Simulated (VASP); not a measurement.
# Sn2Ru (I4/mcm) in VASP: single point with r2SCAN

Aim: the single point of Sn2Ru with r2SCAN.

All numbers are computed with VASP 6.6.1; they aren't measurements. Logs are shortened: lines on timing, memory, paths and dates and some standing lists are left out, and cuts for length are marked.

**1. The cell of the first run**

It takes space group I4/mcm (No. 140, tetragonal). Conventional cell: a = 6.440 Å, b = 6.440 Å, c = 5.834 Å, α = 90.00°, β = 90.00°, γ = 90.00°. Sn (site symmetry m2m) has 4 Ru at 2.82 Å and 11 Sn at 2.98 to 3.60 Å within 3.7 Å. Ru (site symmetry 422) has 8 Sn at 2.82 Å and 2 Ru at 2.92 Å within 3.7 Å.

**2. Single point, r2SCAN (20.16 Å³/atom)**

File POSCAR:

```
Sn2Ru
1.0
   -3.2200216075      3.2200216075      2.9167600764
    3.2200216075     -3.2200216075      2.9167600764
    3.2200216075      3.2200216075     -2.9167600764
Sn Ru
4 2
Direct
    0.6637955910      0.1637955910      0.8275911819
    0.1637955910      0.3362044090      0.5000000000
    0.3362044090      0.8362044090      0.1724088181
    0.8362044090      0.6637955910      0.5000000000
    0.2500000000      0.2500000000      0.0000000000
    0.7500000000      0.7500000000      0.0000000000
```

File INCAR.step1:

```
SYSTEM = Sn2Ru
  ALGO = Normal
  EDIFF = 1E-4
  ENCUT = 520
  GGA = PE
  ISMEAR = 0
  LASPH = .TRUE.
  LCHARG = .FALSE.
  LREAL = .FALSE.
  LWAVE = .TRUE.
  NBANDS = 51
  NELM = 100
  PREC = Accurate
  SIGMA = 0.1
```

File INCAR.step2:

```
SYSTEM = Sn2Ru
  ALGO = Normal
  EDIFF = 1E-7
  ENCUT = 520
  ISIF = 2
  ISMEAR = 0
  ISTART = 1
  LASPH = .TRUE.
  LCHARG = .TRUE.
  LELF = .TRUE.
  LMIXTAU = .TRUE.
  LREAL = .FALSE.
  LVHAR = .TRUE.
  LWAVE = .FALSE.
  METAGGA = R2SCAN
  NBANDS = 51
  NELM = 100
  PREC = Accurate
  SIGMA = 0.1
```

File KPOINTS:

```
k-points
0
G
  8 8 8
  0 0 0
```

Potentials or basis: VASP PAW PBE potentials, release 64 (Sn_d, Ru_pv).

On the command line:

```sh
> cat potpaw_PBE.64/Sn_d/POTCAR potpaw_PBE.64/Ru_pv/POTCAR > POTCAR
> cp INCAR.step1 INCAR
> mpirun -np 1 vasp_std > vasp.out
> cp INCAR.step2 INCAR
> mpirun -np 1 vasp_std > vasp.out
```

OUTCAR:

```text
SYSTEM = Sn2Ru
   EDIFF = 1E-7
   ENCUT = 520
   ISIF = 2
   ISMEAR = 0
   ISTART = 1
   LASPH = .TRUE.
   LREAL = .FALSE.
   METAGGA = R2SCAN
   NELM = 100
   PREC = Accurate

 ion  position               nearest neighbor table
   1  0.664  0.164  0.828-   5 2.82   6 2.82   5 2.82   6 2.82   3 2.98   3 3.31   3 3.31   4 3.41
                             2 3.41   2 3.41   4 3.41   4 3.60   2 3.60   2 3.60   4 3.60
   2  0.164  0.336  0.500-   6 2.82   6 2.82   5 2.82   5 2.82   4 2.98   4 3.31   4 3.31   1 3.41
                             3 3.41   3 3.41   1 3.41   1 3.60   3 3.60   1 3.60   3 3.60
   3  0.336  0.836  0.172-   5 2.82   6 2.82   5 2.82   6 2.82   1 2.98   1 3.31   1 3.31   4 3.41
                             2 3.41   4 3.41   2 3.41   4 3.60   2 3.60   4 3.60   2 3.60
   4  0.836  0.664  0.500-   5 2.82   5 2.82   6 2.82   6 2.82   2 2.98   2 3.31   2 3.31   3 3.41
                             1 3.41   1 3.41   3 3.41   3 3.60   1 3.60   1 3.60   3 3.60
   5  0.250  0.250  0.000-   3 2.82   1 2.82   4 2.82   4 2.82   2 2.82   2 2.82   3 2.82   1 2.82
                             6 2.92   6 2.92
   6  0.750  0.750  0.000-   3 2.82   1 2.82   2 2.82   2 2.82   4 2.82   4 2.82   1 2.82   3 2.82
                             5 2.92   5 2.92

  LATTYP: Found a body centered tetragonal cell.
 ALAT       =     6.4400432150
 C/A-ratio  =     0.9058200323

  Lattice vectors:

 A1 = (  -3.2200216075,   3.2200216075,   2.9167600764)
 A2 = (   3.2200216075,  -3.2200216075,   2.9167600764)
 A3 = (   3.2200216075,   3.2200216075,  -2.9167600764)

Analysis of symmetry for initial positions (statically):
=====================================================================
 Subroutine PRICEL returns:
 Original cell was already a primitive cell.

 Routine SETGRP: Setting up the symmetry group for a
 body centered tetragonal supercell.

 Subroutine GETGRP returns: Found 16 space group operations
 (whereof  8 operations were pure point group operations)
 out of a pool of 16 trial point group operations.

The static configuration has the point symmetry C_4h.
 The point group associated with its full space group is D_4h.

Analysis of symmetry for dynamics (positions and initial velocities):
=====================================================================
 Subroutine PRICEL returns:
 Original cell was already a primitive cell.

 Routine SETGRP: Setting up the symmetry group for a
 body centered tetragonal supercell.

 Subroutine GETGRP returns: Found 16 space group operations
 (whereof  8 operations were pure point group operations)
 out of a pool of 16 trial point group operations.

The dynamic configuration has the point symmetry C_4h.
 The point group associated with its full space group is D_4h.

 Subroutine INISYM returns: Found 16 space group operations
 (whereof  8 operations are pure point group operations),
 and found     1 'primitive' translations

----------------------------------------------------------------------------------------

                                     Primitive cell

  volume of cell :     120.9702

  direct lattice vectors                    reciprocal lattice vectors
    -3.220021608  3.220021608  2.916760076     0.000000000  0.155278461  0.171423081
     3.220021608 -3.220021608  2.916760076     0.155278461  0.000000000  0.171423081
     3.220021608  3.220021608 -2.916760076     0.155278461  0.155278461  0.000000000

  length of vectors
     5.407824669  5.407824669  5.407824669     0.231294776  0.231294776  0.219596906

  position of ions in fractional coordinates (direct lattice)
     0.663795591  0.163795591  0.827591182
     0.163795591  0.336204409  0.500000000
     0.336204409  0.836204409  0.172408818
     0.836204409  0.663795591  0.500000000
     0.250000000  0.250000000  0.000000000
     0.750000000  0.750000000  0.000000000

  ion indices of the primitive-cell ions
   primitive index   ion index
                 1           1
                 2           2
                 3           3
                 4           4
                 5           5
                 6           6

----------------------------------------------------------------------------------------

 KPOINTS: k-points

Automatic generation of k-mesh.
 Grid dimensions read from file:
 generate k-points for:    8    8    8

 Generating k-lattice:

  Cartesian coordinates                     Fractional coordinates (reciprocal lattice)
     0.000000000  0.019409808  0.021427885     0.125000000  0.000000000  0.000000000
     0.019409808  0.000000000  0.021427885     0.000000000  0.125000000  0.000000000
     0.019409808  0.019409808  0.000000000     0.000000000  0.000000000  0.125000000

  Length of vectors
     0.028911847  0.028911847  0.027449613

  Shift w.r.t. Gamma in fractional coordinates (k-lattice)
     0.000000000  0.000000000  0.000000000

 Subroutine IBZKPT returns following result:
 ===========================================

 Found     59 irreducible k-points:

 Following reciprocal coordinates:
            Coordinates               Weight
  0.000000  0.000000  0.000000      1.000000
  0.125000  0.000000  0.000000      8.000000
  0.250000  0.000000  0.000000      8.000000
  0.375000  0.000000 -0.000000      8.000000
  0.500000  0.000000  0.000000      4.000000
  0.125000  0.125000  0.000000      8.000000
[... 16 lines left out ...]
  0.250000  0.125000  0.125000     16.000000
  0.375000  0.125000  0.125000      8.000000
 [... further k-points ...]
   k-points           NKPTS =     59   k-points in BZ     NKDIM =     59   number of bands    NBANDS=     51
   number of dos      NEDOS =    301   number of ions     NIONS =      6
   total plane-waves  NPLWV =  64000
   dimension x,y,z NGX =    40 NGY =   40 NGZ =   40
   dimension x,y,z NGXF=    80 NGYF=   80 NGZF=   80
   ions per type =               4   2
   NGX,Y,Z   is equivalent  to a cutoff of  12.30, 12.30, 12.30 a.u.
   NGXF,Y,Z  is equivalent  to a cutoff of  24.59, 24.59, 24.59 a.u.
 SYSTEM =  Sn2Ru
   PREC   = accura    normal or accurate (medium, high low for compatibility)
   ISTART =      1    job   : 0-new  1-cont  2-samecut
   ICHARG =      0    charge: 1-file 2-atom 10-const
   ISPIN  =      1    spin polarized calculation?
   LNONCOLLINEAR =      F non collinear calculations
   LSORBIT =      F    spin-orbit coupling
   LASPH  =      T    aspherical Exc in radial PAW
   ENCUT  =  520.0 eV  38.22 Ry    6.18 a.u.  10.05 10.05 10.05*2*pi/ulx,y,z
   NELM   =    100;   NELMIN=  2; NELMDL=  0     # of ELM steps
   EDIFF  = 0.1E-06   stopping-criterion for ELM
   LREAL  =      F    real-space projection
   EDIFFG = 0.1E-05   stopping-criterion for IOM
   NSW    =      0    number of steps for IOM
   IBRION =     -1    ionic relax: 0-MD 1-quasi-New 2-CG
   NFREE  =      0    steps in history (QN), initial steepest desc. (CG)
   ISIF   =      2    stress and relaxation
   ISYM   =      2    0-nonsym 1-usesym 2-fastsym
   POTIM  = 0.5000    time-step for ionic-motion
   TEBEG  =    0.0;   TEEND  =   0.0 temperature during run
   PSTRESS=    0.0 pullay stress
   NELECT =      84.0000    total number of electrons
   NUPDOWN=      -1.0000    fix difference up-down
   EMIN   =  10.00;   EMAX   =-10.00  energy-range for DOS
   EFERMI =   0.00;   METHOD = LEGACY
   ISMEAR =     0;   SIGMA  =   0.10  broadening in eV -4-tet -1-fermi 0-gaus
   EFERMI_NEDOS =   21; number of points for ismear=-14 and -15
   IALGO  =     38    algorithm
   IMIX   =      4    mixing-type and parameters
     AMIX     =   0.40;   BMIX     =  1.00
     AMIX_MAG =   1.60;   BMIX_MAG =  1.00
  volume/ion in A,a.u.               =      20.16       136.06
  Fermi-wavevector in a.u.,A,eV,Ry     =   1.449690  2.739517 28.594022  2.101601
  Thomas-Fermi vector in A             =   2.567388
   LORBIT       =      0    0 simple, 1 ext, 2 COOP (PROOUT), +10 PAW based schemes
   METAGGA = R2SCAN    functional components
   LHFCALC =     F    Hartree Fock is set to
   AEXX    =    0.0000 exact exchange contribution
   IVDW    =     0    specifies the selected vdW correction
   LEPSILON=     F    determine dielectric tensor
   LRPA    =     F    only Hartree local field effects (RPA)
 non-spin polarized calculation
 Gauss-broadening in eV      SIGMA  =   0.10
  energy-cutoff  :      520.00
  volume of cell :      120.97
 maximum number of plane-waves:      3273
   NGX = 21   NGY = 21   NGZ = 21

 number of electron      84.0000042 magnetization

 Free energy of the ion-electron system (eV)
  ---------------------------------------------------
  ext. energy  EPLUGINS =         0.00000000
  ---------------------------------------------------
  free energy    TOTEN  =      -150.35876130 eV

  energy without entropy =     -150.34047566  energy(sigma->0) =     -150.34961848

 E-fermi :  10.1210     XC(G=0): -12.7770

 val. band max:       10.0742558923   @ k =  -0.3750   0.2500   0.0000
 cond. band min:      10.1318250274   @ k =  -0.2500   0.3750   0.1250
 fundamental gap:      0.0575691351
 Fermi energy:        10.1209991586

 k-point     1 :       0.0000    0.0000    0.0000
  band No.  band energies     occupation
      1     -33.4709      2.00000
      2     -33.2563      2.00000
      3     -33.2563      2.00000
      4     -33.2273      2.00000
      5     -33.2273      2.00000
      6     -33.1963      2.00000
[... 43 lines left out ...]
     50      15.9678      0.00000
     51      15.9679      0.00000

 k-point     2 :       0.1250    0.0000    0.0000
  band No.  band energies     occupation
      1     -33.4607      2.00000
      2     -33.2553      2.00000
      3     -33.2553      2.00000
      4     -33.2285      2.00000
      5     -33.2285      2.00000
      6     -33.2070      2.00000
[... 43 lines left out ...]
     50      15.2933      0.00000
     51      15.8718      0.00000

 k-point     3 :       0.2500    0.0000    0.0000
  band No.  band energies     occupation
      1     -33.4315      2.00000
      2     -33.2523      2.00000
      3     -33.2523      2.00000
      4     -33.2373      2.00000
      5     -33.2318      2.00000
      6     -33.2318      2.00000
[... 1123 lines left out ...]
     50      14.7385      0.00000
     51      15.4169      0.00000

 k-point    24 :       0.3750    0.1250    0.1250
  band No.  band energies     occupation
      1     -33.3353      2.00000
      2     -33.3353      2.00000
      3     -33.2428      2.00000
      4     -33.2428      2.00000
      5     -33.2418      2.00000
      6     -33.2418      2.00000
[... 43 lines left out ...]
     50      14.4100      0.00000
     51      15.8309      0.00000

 [... further k-points ...]

------------------------ aborting loop because EDIFF is reached ----------------------------------------

  FORCE on cell =-STRESS in cart. coord.  units (eV):
  Direction    XX          YY          ZZ          XY          YZ          ZX
  --------------------------------------------------------------------------------------
  -------------------------------------------------------------------------------------
  Total       -2.5092254     -2.5092254     -2.5438295      0.0000000      0.0000000     -0.0000000
  in kB      -33.2331864    -33.2331864    -33.6914967      0.0000000      0.0000000     -0.0000000
  external PRESSURE =     -33.3859565 kB  Pullay stress =       0.0000000 kB

 VOLUME and BASIS-vectors are now :
 -----------------------------------------------------------------------------
  energy-cutoff  :      520.00
  volume of cell :      120.97
      direct lattice vectors                 reciprocal lattice vectors
    -3.220021608  3.220021608  2.916760076     0.000000000  0.155278461  0.171423081
     3.220021608 -3.220021608  2.916760076     0.155278461  0.000000000  0.171423081
     3.220021608  3.220021608 -2.916760076     0.155278461  0.155278461  0.000000000

 POSITION                                       TOTAL-FORCE (eV/Angst)
 -----------------------------------------------------------------------------------
      1.05485      4.27487      0.00000        -0.014830     -0.014830      0.000000
      2.16517      1.05485      0.00000         0.014830     -0.014830     -0.000000
      2.16517     -1.05485      2.91676         0.014830      0.014830     -0.000000
      1.05485      2.16517      2.91676        -0.014830      0.014830      0.000000
      0.00000      0.00000      1.45838        -0.000000     -0.000000      0.000000
      0.00000      0.00000      4.37514        -0.000000      0.000000      0.000000
 -----------------------------------------------------------------------------------
    total drift:                               -0.000000     -0.000000     -0.000000

  FREE ENERGIE OF THE ION-ELECTRON SYSTEM (eV)
  ---------------------------------------------------
  free  energy   TOTEN  =      -150.3587613017 eV

  energy  without entropy=     -150.3404756617  energy(sigma->0) =     -150.34961848
```

Run time: 10 min. Hardware: 1 thread of Intel Xeon 6975P-C (Granite Rapids), shared host; peak memory 0.45 GiB.

Results:

* Free energy: -150.3588 eV
* Pressure: -3.3 GPa
* Largest force: 0.021 eV/Å
* Band gap on the k mesh: zero (bands 42 and 43 overlap by 0.91 eV)

Forces in eV/Å, atoms in the order of the input:
```
Sn  -0.015 -0.015  0.000
Sn   0.015 -0.015  0.000
Sn   0.015  0.015  0.000
Sn  -0.015  0.015  0.000
Ru   0.000  0.000  0.000
Ru   0.000  0.000  0.000
```

Levels at points of the mesh, in eV from the Fermi level:
| k point | band 38 | band 39 | band 40 | band 41 | band 42 | band 43 | band 44 | band 45 | band 46 | band 47 |
| --- | --- | --- | --- | --- | --- | --- | --- | --- | --- | --- |
| (0.00, 0.00, 0.00) | -1.98 | -1.74 | -1.09 | -0.95 | -0.63 | -0.28 | -0.28 | 1.52 | 1.52 | 1.84 |
| (0.50, 0.00, 0.00) | -2.20 | -0.92 | -0.92 | -0.25 | -0.25 | 0.97 | 0.97 | 2.43 | 2.43 | 3.89 |
| (0.50, 0.50, 0.00) | -1.71 | -1.17 | -0.97 | -0.96 | -0.63 | -0.27 | 2.24 | 2.25 | 2.44 | 3.47 |
| (0.50, 0.50, 0.50) | -1.15 | -0.62 | -0.58 | -0.58 | -0.09 | 1.66 | 1.71 | 3.28 | 3.28 | 3.95 |

Caveat: the cell stands under tension; the PAW data sets were made with another functional, which shifts forces and pressure a little; spin-orbit coupling is left out, which moves the levels of the heavy elements.
